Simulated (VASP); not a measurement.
# MgO: convergence, insulator in a finite electric field

MgO, Fm-3m (no. 225), 2 atoms in the cell. PBEsol, finite electric field; PAW potentials Mg, O (PBE set). VASP 6.6.1.

Wanted: ion-clamped dielectric constant along the field within 1 %.

Geometry: relaxed with this functional; Field along: z.

POSCAR:
```
MgO
1.0
    0.0000000000      2.1038919994      2.1038919994
    2.1038919994      0.0000000000      2.1038919994
    2.1038919994      2.1038919994      0.0000000000
Mg O
1 1
Direct
    0.0000000000      0.0000000000      0.0000000000
    0.5000000000      0.5000000000      0.5000000000
```

The series start from k mesh: 8x8x8; Field (eV/Å): 0.02; Order of the k derivative: 4; Plane-wave cutoff (eV): 520; SCF threshold (eV): 1e-8; Precision mode: Accurate. Each series keeps the choices made before it, and each single choice may use up half of a tolerance.

## k mesh

| k mesh | Ion-clamped dielectric constant along the field | SCF iterations | Time (s) |
|---|---|---|---|
| 6x6x6 | 3.157 | 28 | 44 |
| 8x8x8 | 3.164 | 28 | 102 |
| 10x10x10 | 3.166 | 28 | 183 |
| 12x12x12 | 3.166 | 28 | 316 |
| 16x16x16 (reference) | 3.167 | 28 | 759 |

Chosen: 6x6x6, the loosest value from which every tighter one stays within half of the tolerance.

## Field (eV/Å)

| Field (eV/Å) | Ion-clamped dielectric constant along the field | SCF iterations | Time (s) |
|---|---|---|---|
| 0.2 | 3.157 | 35 | 61 |
| 0.1 | 3.153 | 33 | 54 |
| 0.05 | 3.15 | 31 | 53 |
| 0.02 (reference) | 3.157 | 28 | 44 |

Chosen: 0.2.

## Order of the k derivative

| Order of the k derivative | Ion-clamped dielectric constant along the field | SCF iterations | Time (s) |
|---|---|---|---|
| 1 | 2.994 | 35 | 32 |
| 2 | 3.132 | 35 | 38 |
| 3 | 3.151 | 35 | 47 |
| 4 (reference) | 3.157 | 35 | 61 |

Chosen: 3.

## Plane-wave cutoff (eV)

| Plane-wave cutoff (eV) | Ion-clamped dielectric constant along the field | SCF iterations | Time (s) |
|---|---|---|---|
| 320 | 3.144 | 35 | 35 |
| 400 | 3.146 | 37 | 53 |
| 460 | 3.15 | 36 | 46 |
| 520 | 3.151 | 35 | 47 |
| 640 (reference) | 3.15 | 35 | 100 |

Chosen: 320.

## SCF threshold (eV)

| SCF threshold (eV) | Ion-clamped dielectric constant along the field | SCF iterations | Time (s) |
|---|---|---|---|
| 1e-6 | 3.147 | 26 | 31 |
| 1e-7 | 3.141 | 30 | 32 |
| 1e-8 (reference) | 3.144 | 35 | 35 |

Chosen: 1e-6.

## Precision mode

| Precision mode | Ion-clamped dielectric constant along the field | SCF iterations | Time (s) |
|---|---|---|---|
| Accurate | 3.147 | 26 | 31 |
| Normal | 3.148 | 27 | 13 |
| Single | 3.147 | 26 | 25 |

Chosen: Normal, the fastest of those that stay within half of the tolerance.

## All choices together

| Input | Ion-clamped dielectric constant along the field | Time (s) |
|---|---|---|
| program defaults, k mesh 6x6x6 (naive) | no result | 1.2 |
| chosen settings | 3.148 | 13 |
| reference settings throughout | 3.165 | 1503 |

The tolerance is met.

## The input

INCAR:
```
SYSTEM = MgO
ALGO = Normal
EDIFF = 1E-6
EFIELD_PEAD = 0 0 0.2
ENCUT = 320
GGA = PS
IPEAD = 3
ISMEAR = 0
KPAR = 1
LASPH = .TRUE.
LCHARG = .FALSE.
LREAL = .FALSE.
LWAVE = .FALSE.
NELM = 120
PREC = Normal
SIGMA = 0.02
```

KPOINTS:
```
Automatic mesh
0
Gamma
  6 6 6
  0 0 0
```

Commands:
```
cat potpaw_PBE.64/Mg/POTCAR potpaw_PBE.64/O/POTCAR > POTCAR
mpirun -np 2 vasp_std > vasp.out
```

Limits: the cell was relaxed beforehand at a higher cutoff and on a dense mesh; whether these settings would do for relaxing it wasn't tried.

The chosen input took VASP 6.6.1 13 s on 2 cores (Intel Xeon Platinum 8488C (Sapphire Rapids)), a shared host.

## An input that fails: field far too strong

The electronic loop stops at its limit of 60 steps.

Changes against the starting input:
```
- NELM = 120
- EFIELD_PEAD = 0 0 0.02
+ NELM = 60
+ EFIELD_PEAD = 0 0 2
```
